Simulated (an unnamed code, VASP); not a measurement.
# HgTe in two plane-wave programs, part 2 of 2

Wanted: the spread between two codes on one cell, functional and k mesh. The structure shown comes from an earlier run, which isn't shown and may have moved the atoms alone.

VASP 6.6.1 and the unnamed code.

So far: Set-up; the unnamed code: elastic constants, LDA.

### Step 3. VASP: elastic constants, LDA

Level of this step: LDA; plane waves and PAW (Hg, Te) (VASP).

The same cell, functional (in two slightly different forms), mesh and smearing now go to VASP, with its own data sets.

Lines of VASP's logs that name or quote its potential files are left out.

The input, INCAR:

```
SYSTEM = HgTe
PREC = Accurate
ENCUT = 500
EDIFF = 1E-08
NELM = 120
ISMEAR = -1
SIGMA = 1
LREAL = .FALSE.
ALGO = Normal
GGA = PW92
NBANDS = 15
LORBIT = 11
LWAVE = .FALSE.
LCHARG = .FALSE.
ISIF = 3
IBRION = 6
NFREE = 2
POTIM = 0.015
NSW = 1
LASPH = .TRUE.
GGA_COMPAT = .FALSE.
KPAR = 2
```

The input, POSCAR:

```
HgTe
1.0
    0.0000000000      3.3387895074      3.3387895074
    3.3387895074      0.0000000000      3.3387895074
    3.3387895074      3.3387895074      0.0000000000
Hg Te
1 1
Direct
    0.0000000000      0.0000000000      0.0000000000
    0.2500000000      0.2500000000      0.2500000000
```

The input, KPOINTS:

```
Automatic mesh
0
Gamma
14 14 14
0 0 0
```

PAW data sets: Hg and Te (LDA family, release 64).

Command:

```
> mpirun -np 2 vasp_std
```

Numbers of over 12 decimals in the logs are rounded to 6 here.

The log of the run:

```text
[banner, memory and clock lines left out]
running    2 mpi-ranks, on    1 nodes
 distrk:  each k-point on    1 cores,    2 groups
 distr:  one band on    1 cores,    1 groups

 POSCAR found type information on POSCAR HgTe
 POSCAR found :  2 types and       2 ions
|                                                                             |
|               ----> ADVICE to this user running VASP <----                  |
|                                                                             |
|     You enforced a specific xc type in the INCAR file but a different       |
|     [... a line on the potential file left out ...]
|     I HOPE YOU KNOW WHAT YOU ARE DOING!                                     |
|                                                                             |

 LDA part: xc-table for (Slater(with rela. corr.)+PW92), standard interpolation
 POSCAR, INCAR and KPOINTS ok, starting setup
 FFT: planning ... GRIDC
 FFT: planning ... GRID_SOFT
 FFT: planning ... GRID
 WAVECAR not read
 entering main loop
       N       E                     dE             d eps       ncg     rms          rms(c)
DAV:   1     0.100124289452E+03    0.10012E+03   -0.77162E+03  3128   0.990E+02
DAV:   2    -0.232328806685E+01   -0.10245E+03   -0.96151E+02  3519   0.232E+02
DAV:   3    -0.631909204845E+01   -0.39958E+01   -0.39690E+01  3806   0.471E+01
DAV:   4    -0.635999900727E+01   -0.40907E-01   -0.40899E-01  4549   0.430E+00
DAV:   5    -0.636015172615E+01   -0.15272E-03   -0.15267E-03  4107   0.232E-01    0.783E+00
DAV:   6    -0.618986538942E+01    0.17029E+00   -0.45333E-01  3582   0.844E+00    0.602E+00
DAV:   7    -0.618321249601E+01    0.66529E-02   -0.55100E-02  3393   0.164E+00    0.198E+00
DAV:   8    -0.618113507635E+01    0.20774E-02   -0.40192E-03  3883   0.739E-01    0.435E-01
DAV:   9    -0.618089684584E+01    0.23823E-03   -0.44263E-04  3953   0.194E-01    0.576E-02
DAV:  10    -0.618090235395E+01   -0.55081E-05   -0.30712E-05  4072   0.531E-02    0.329E-02
DAV:  11    -0.618090460132E+01   -0.22474E-05   -0.43019E-06  3575   0.173E-02    0.206E-02
DAV:  12    -0.618090444293E+01    0.15839E-06   -0.56878E-07  3752   0.663E-03    0.798E-03
DAV:  13    -0.618090445002E+01   -0.70925E-08   -0.11707E-07  4086   0.120E-03    0.486E-03
DAV:  14    -0.618090445263E+01   -0.26082E-08   -0.91164E-08  2694   0.134E-03
   1 F= -.61809045E+01 E0= -.46180857E+01  d E =-.312564E+01
[... from here on, the cycles between the ionic steps are left out ...]
   2 F= -.61804729E+01 E0= -.45961722E+01  d E =-.316860E+01
   9 F= -.61799209E+01 E0= -.46169776E+01  d E =-.312589E+01
  10 F= -.61799209E+01 E0= -.46169775E+01  d E =-.312589E+01
  11 F= -.61799207E+01 E0= -.46169782E+01  d E =-.312589E+01
  12 F= -.61799209E+01 E0= -.46169775E+01  d E =-.312589E+01
  13 F= -.61799209E+01 E0= -.46169776E+01  d E =-.312589E+01
  14 F= -.61806184E+01 E0= -.46178162E+01  d E =-.312560E+01
  15 F= -.61806184E+01 E0= -.46178161E+01  d E =-.312560E+01
  16 F= -.61806183E+01 E0= -.46178162E+01  d E =-.312560E+01
 Finite differences progress:
  Degree of freedom:   8/  8
  Displacement:        1/  2
  Total:              15/ 16
 bond charge predicted
       N       E                     dE             d eps       ncg     rms          rms(c)
DAV:   1    -0.618007526134E+01    0.54304E-03   -0.22451E-01 12896   0.207E+00    0.180E-01
DAV:   2    -0.618062202904E+01   -0.54677E-03   -0.59849E-03 14359   0.410E-01    0.836E-02
DAV:   3    -0.618061871841E+01    0.33106E-05   -0.71963E-05 17093   0.531E-02    0.392E-02
DAV:   4    -0.618061833163E+01    0.38678E-06   -0.44462E-06 15515   0.129E-02    0.636E-03
DAV:   5    -0.618061826058E+01    0.71056E-07   -0.43376E-07 16207   0.366E-03    0.412E-03
DAV:   6    -0.618061826786E+01   -0.72848E-08   -0.88206E-08 16669   0.126E-03
  17 F= -.61806183E+01 E0= -.46178173E+01  d E =-.312560E+01
 Finite differences progress:
  Degree of freedom:   8/  8
  Displacement:        2/  2
  Total:              16/ 16
```

From OUTCAR (step 3):

```text
ion  position               nearest neighbor table
   1  0.000  0.000  0.000-   2 2.89   2 2.89   2 2.89   2 2.89
   2  0.250  0.250  0.250-   1 2.89   1 2.89   1 2.89   1 2.89

  LATTYP: Found a face centered cubic cell.
 ALAT       =     6.6775790148

 Subroutine GETGRP returns: Found 24 space group operations
 (whereof 24 operations were pure point group operations)

The static configuration has the point symmetry T_d .

 Found    104 irreducible k-points:

   k-points           NKPTS =    104   k-points in BZ     NKDIM =    104   number of bands    NBANDS=     15

   dimension x,y,z NGX =    36 NGY =   36 NGZ =   36
   dimension x,y,z NGXF=    72 NGYF=   72 NGZF=   72

   ENCUT  =  500.0 eV  36.75 Ry    6.06 a.u.   8.61  8.61  8.61*2*pi/ulx,y,z

   NELECT =      18.0000    total number of electrons

 k-points in reciprocal lattice and weights: Automatic mesh
   0.00000000  0.00000000  0.00000000       0.000
   0.07142857  0.00000000  0.00000000       0.003
   0.14285714  0.00000000  0.00000000       0.003
   0.21428571  0.00000000  0.00000000       0.003
   0.28571429  0.00000000  0.00000000       0.003
   0.35714286  0.00000000  0.00000000       0.003
   0.42857143  0.00000000  0.00000000       0.003
   0.50000000  0.00000000  0.00000000       0.001
   0.07142857  0.07142857  0.00000000       0.002
[...]
-0.28571429  0.42857143  0.21428571       0.009
  -0.28571429  0.50000000  0.21428571       0.004

 average (electrostatic) potential at core
       1 -41.4500       2 -93.1951

 E-fermi :   2.4102

 k-point     1 :       0.0000    0.0000    0.0000
  band No.  band energies     occupation
    ...
      6      -4.4950      1.99800
      7       0.8053      1.66542
      8       1.8118      1.29061
      9       1.8193      1.28715
     10       1.8252      1.28443
     11       6.2063      0.04393
     12       6.2157      0.04353
     13       6.2263      0.04308
     14       8.1459      0.00644
     15      11.2450      0.00029

 k-point     2 :       0.0714    0.0000    0.0000
  band No.  band energies     occupation
    ...
      6      -4.4957      1.99800
      7       0.4361      1.75610
      8       1.7671      1.31092
      9       1.7772      1.30633
     10       2.0772      1.16498
     11       6.1095      0.04829
     12       6.2754      0.04106
     13       6.2911      0.04043
     14       8.5086      0.00448
     15      10.8333      0.00044

 k-point     3 :       0.1429    0.0000    0.0000
  band No.  band energies     occupation
    ...
      6      -4.4971      1.99800
      7      -0.2437      1.86850
      8       1.6358      1.36895
      9       1.6493      1.36312
     10       2.4196      0.99533
     11       6.0527      0.05104
     12       6.4526      0.03451
     13       6.4752      0.03375
     14       9.2296      0.00218
     15      10.4351      0.00065

  Total        0.0569471      0.0581094      0.0581094      0.0000000      0.0680373      0.0000000
  in kB        1.2257022      1.2507185      1.2507185      0.0000000      1.4644033      0.0000000
  external PRESSURE =       1.2423798 kB  Pullay stress =       0.0000000 kB

  energy-cutoff  :      500.00
  volume of cell :       74.44
      direct lattice vectors                 reciprocal lattice vectors
     0.000000000  3.338789507  3.338789507    -0.149754873  0.149754873  0.149754873
     3.338789507  0.000000000  3.338789507     0.149754873 -0.149754873  0.149754873
     3.338789507  3.338789507  0.000000000     0.149754873  0.149754873 -0.149754873

 POSITION                                       TOTAL-FORCE (eV/Angst)
 -----------------------------------------------------------------------------------
      0.00000      0.00000      0.00000        -0.038150      0.000000      0.000000
      1.65439      1.66939      1.66939         0.038150      0.000000      0.000000
 -----------------------------------------------------------------------------------
    total drift:                               -0.000035      0.000000      0.000000

  FREE ENERGIE OF THE ION-ELECTRON SYSTEM (eV)
  ---------------------------------------------------
  free  energy   TOTEN  =        -6.1806182679 eV

  energy  without entropy=       -3.0550163144  energy(sigma->0) =       -4.61781729

  SYMMETRIZED ELASTIC MODULI (kBar)
 Direction    XX          YY          ZZ          XY          YZ          ZX
 --------------------------------------------------------------------------------
 XX         249.3210    240.3694    240.3694     -0.0000     -0.0000     -0.0000
 YY         240.3694    249.3210    240.3694     -0.0000     -0.0000      0.0000
 ZZ         240.3694    240.3694    249.3210     -0.0000      0.0000     -0.0000
 XY          -0.0000     -0.0000     -0.0000    189.1617      0.0000      0.0000
 YZ          -0.0000     -0.0000      0.0000      0.0000    189.1617      0.0000
 ZX          -0.0000      0.0000     -0.0000      0.0000      0.0000    189.1617
 --------------------------------------------------------------------------------

 Eigenvectors and eigenvalues of the dynamical matrix
 ----------------------------------------------------

   1 f  =    2.823618 THz    17.741312 2PiTHz   94.185742 cm-1    11.677538 meV
             X         Y         Z           dx          dy          dz
      0.000000  0.000000  0.000000    -0.621913   -0.046018    0.000000
      1.669395  1.669395  1.669395     0.779601    0.057686   -0.000000

   2 f  =    2.823618 THz    17.741312 2PiTHz   94.185742 cm-1    11.677538 meV
             X         Y         Z           dx          dy          dz
      0.000000  0.000000  0.000000    -0.046018    0.621913   -0.000000
      1.669395  1.669395  1.669395     0.057686   -0.779601   -0.000000

   3 f  =    2.823618 THz    17.741312 2PiTHz   94.185742 cm-1    11.677538 meV
             X         Y         Z           dx          dy          dz
      0.000000  0.000000  0.000000     0.000000    0.000000   -0.623614
      1.669395  1.669395  1.669395     0.000000    0.000000    0.781733

   4 f/i=    0.000274 THz     0.001724 2PiTHz    0.009152 cm-1     0.001135 meV
             X         Y         Z           dx          dy          dz
      0.000000  0.000000  0.000000     0.091639    0.770954    0.091314
      1.669395  1.669395  1.669395     0.073103    0.615015    0.072844

   5 f/i=    0.000274 THz     0.001724 2PiTHz    0.009152 cm-1     0.001135 meV
             X         Y         Z           dx          dy          dz
      0.000000  0.000000  0.000000    -0.551787    0.000000    0.553748
      1.669395  1.669395  1.669395    -0.440179    0.000000    0.441743

   6 f/i=    0.000274 THz     0.001724 2PiTHz    0.009152 cm-1     0.001135 meV
             X         Y         Z           dx          dy          dz
      0.000000  0.000000  0.000000    -0.546113    0.129367   -0.544179
      1.669395  1.669395  1.669395    -0.435652    0.103201   -0.434109

 ELASTIC MODULI CONTR FROM IONIC RELAXATION (kBar)
 Direction    XX          YY          ZZ          XY          YZ          ZX
 --------------------------------------------------------------------------------
 XX          -0.0000      0.0000      0.0000      0.0000     -0.0000      0.0000
 YY           0.0000     -0.0000      0.0000      0.0000      0.0000     -0.0000
 ZZ           0.0000      0.0000     -0.0000     -0.0000      0.0000      0.0000
 XY           0.0000      0.0000     -0.0000   -174.5314      0.0000      0.0000
 YZ          -0.0000      0.0000      0.0000      0.0000   -174.5314      0.0000
 ZX           0.0000     -0.0000      0.0000      0.0000      0.0000   -174.5314
 --------------------------------------------------------------------------------

 TOTAL ELASTIC MODULI (kBar)
 Direction    XX          YY          ZZ          XY          YZ          ZX
 --------------------------------------------------------------------------------
 XX         249.3210    240.3694    240.3694     -0.0000     -0.0000     -0.0000
 YY         240.3694    249.3210    240.3694     -0.0000     -0.0000     -0.0000
 ZZ         240.3694    240.3694    249.3210     -0.0000      0.0000     -0.0000
 XY          -0.0000     -0.0000     -0.0000     14.6303      0.0000      0.0000
 YZ          -0.0000     -0.0000      0.0000      0.0000     14.6303      0.0000
 ZX          -0.0000     -0.0000     -0.0000      0.0000      0.0000     14.6303
 --------------------------------------------------------------------------------

 total charge
# of ion       s       p       d       tot
------------------------------------------
    1        0.828   0.334   9.315  10.476
    2        1.406   1.874   0.037   3.317
--------------------------------------------------
tot          2.235   2.207   9.352  13.794

[... 3 further parts left out ...]
```

CONTCAR:

```
HgTe
   1.00000000000000
     0.0000000000000000    3.3387895074000000    3.3387895074000000
     3.3387895074000000    0.0000000000000000    3.3387895074000000
     3.3387895074000000    3.3387895074000000    0.0000000000000000
  Hg              Te
     1     1
Direct
     0.0000000000000000    0.0000000000000000    0.0000000000000000
     0.2522463231010452    0.2477536768989548    0.2477536768989548
```

Levels, forces or a CONTCAR printed for this step are those of its last displaced cell, not of the structure at rest.

### Step 4. Comparison

Known differences besides the potentials themselves: the data sets hold 36 valence electrons in the unnamed code (on its default PAW (the set named soft_2) files) and 18 in VASP; the cutoff is 420 eV in the unnamed code and 500 eV in VASP; VASP's log shows a relativistic correction to its local exchange, the unnamed code's none; VASP takes each elastic constant from one size of strain, the unnamed code from those that its log lists. Total energies have different zeros and are not compared.

The two programs side by side:

```
 quantity  unnamed  VASP  difference
C11 (GPa)    24.7  24.9     -1.05 %
C22 (GPa)    24.7  24.9     -1.05 %
C33 (GPa)    24.7  24.9     -1.05 %
C12 (GPa)    23.5  24.0     -2.35 %
C13 (GPa)    23.5  24.0     -2.35 %
C23 (GPa)    23.5  24.0     -2.35 %
C44 (GPa)     1.7   1.5    +17.20 %
C55 (GPa)     1.7   1.5    +17.20 %
C66 (GPa)     1.7   1.5    +17.20 %
```

### Step 5. Outcome

```
difference in C44 (elastic constants, LDA) : 17 %
```

**Reading.** The difference in C44 is 17 % (elastic constants, LDA), beyond the 5 % picked in this series as the mark of a large difference. The data sets hold unlike numbers of valence electrons (36 in the unnamed code and 18 in VASP), so part of the differences may come from the potentials. How closely two codes agree says nothing of how well the functional describes the real material.

[Lines on the potential files, build, host, timing and source positions are cut from VASP's logs without a mark.]

[Logs are printed without paths, hosts, clocks, repeated set-up lines and the standing remarks that a program may print on its own settings, such as how far it seeks lower states.]

[Hosts, paths, dates, database ids (printed as entryN), source tags and the programs' standing remarks are cut or masked in the printed files.]

[VASP runs that did not converge can be left out without a line of their own.]
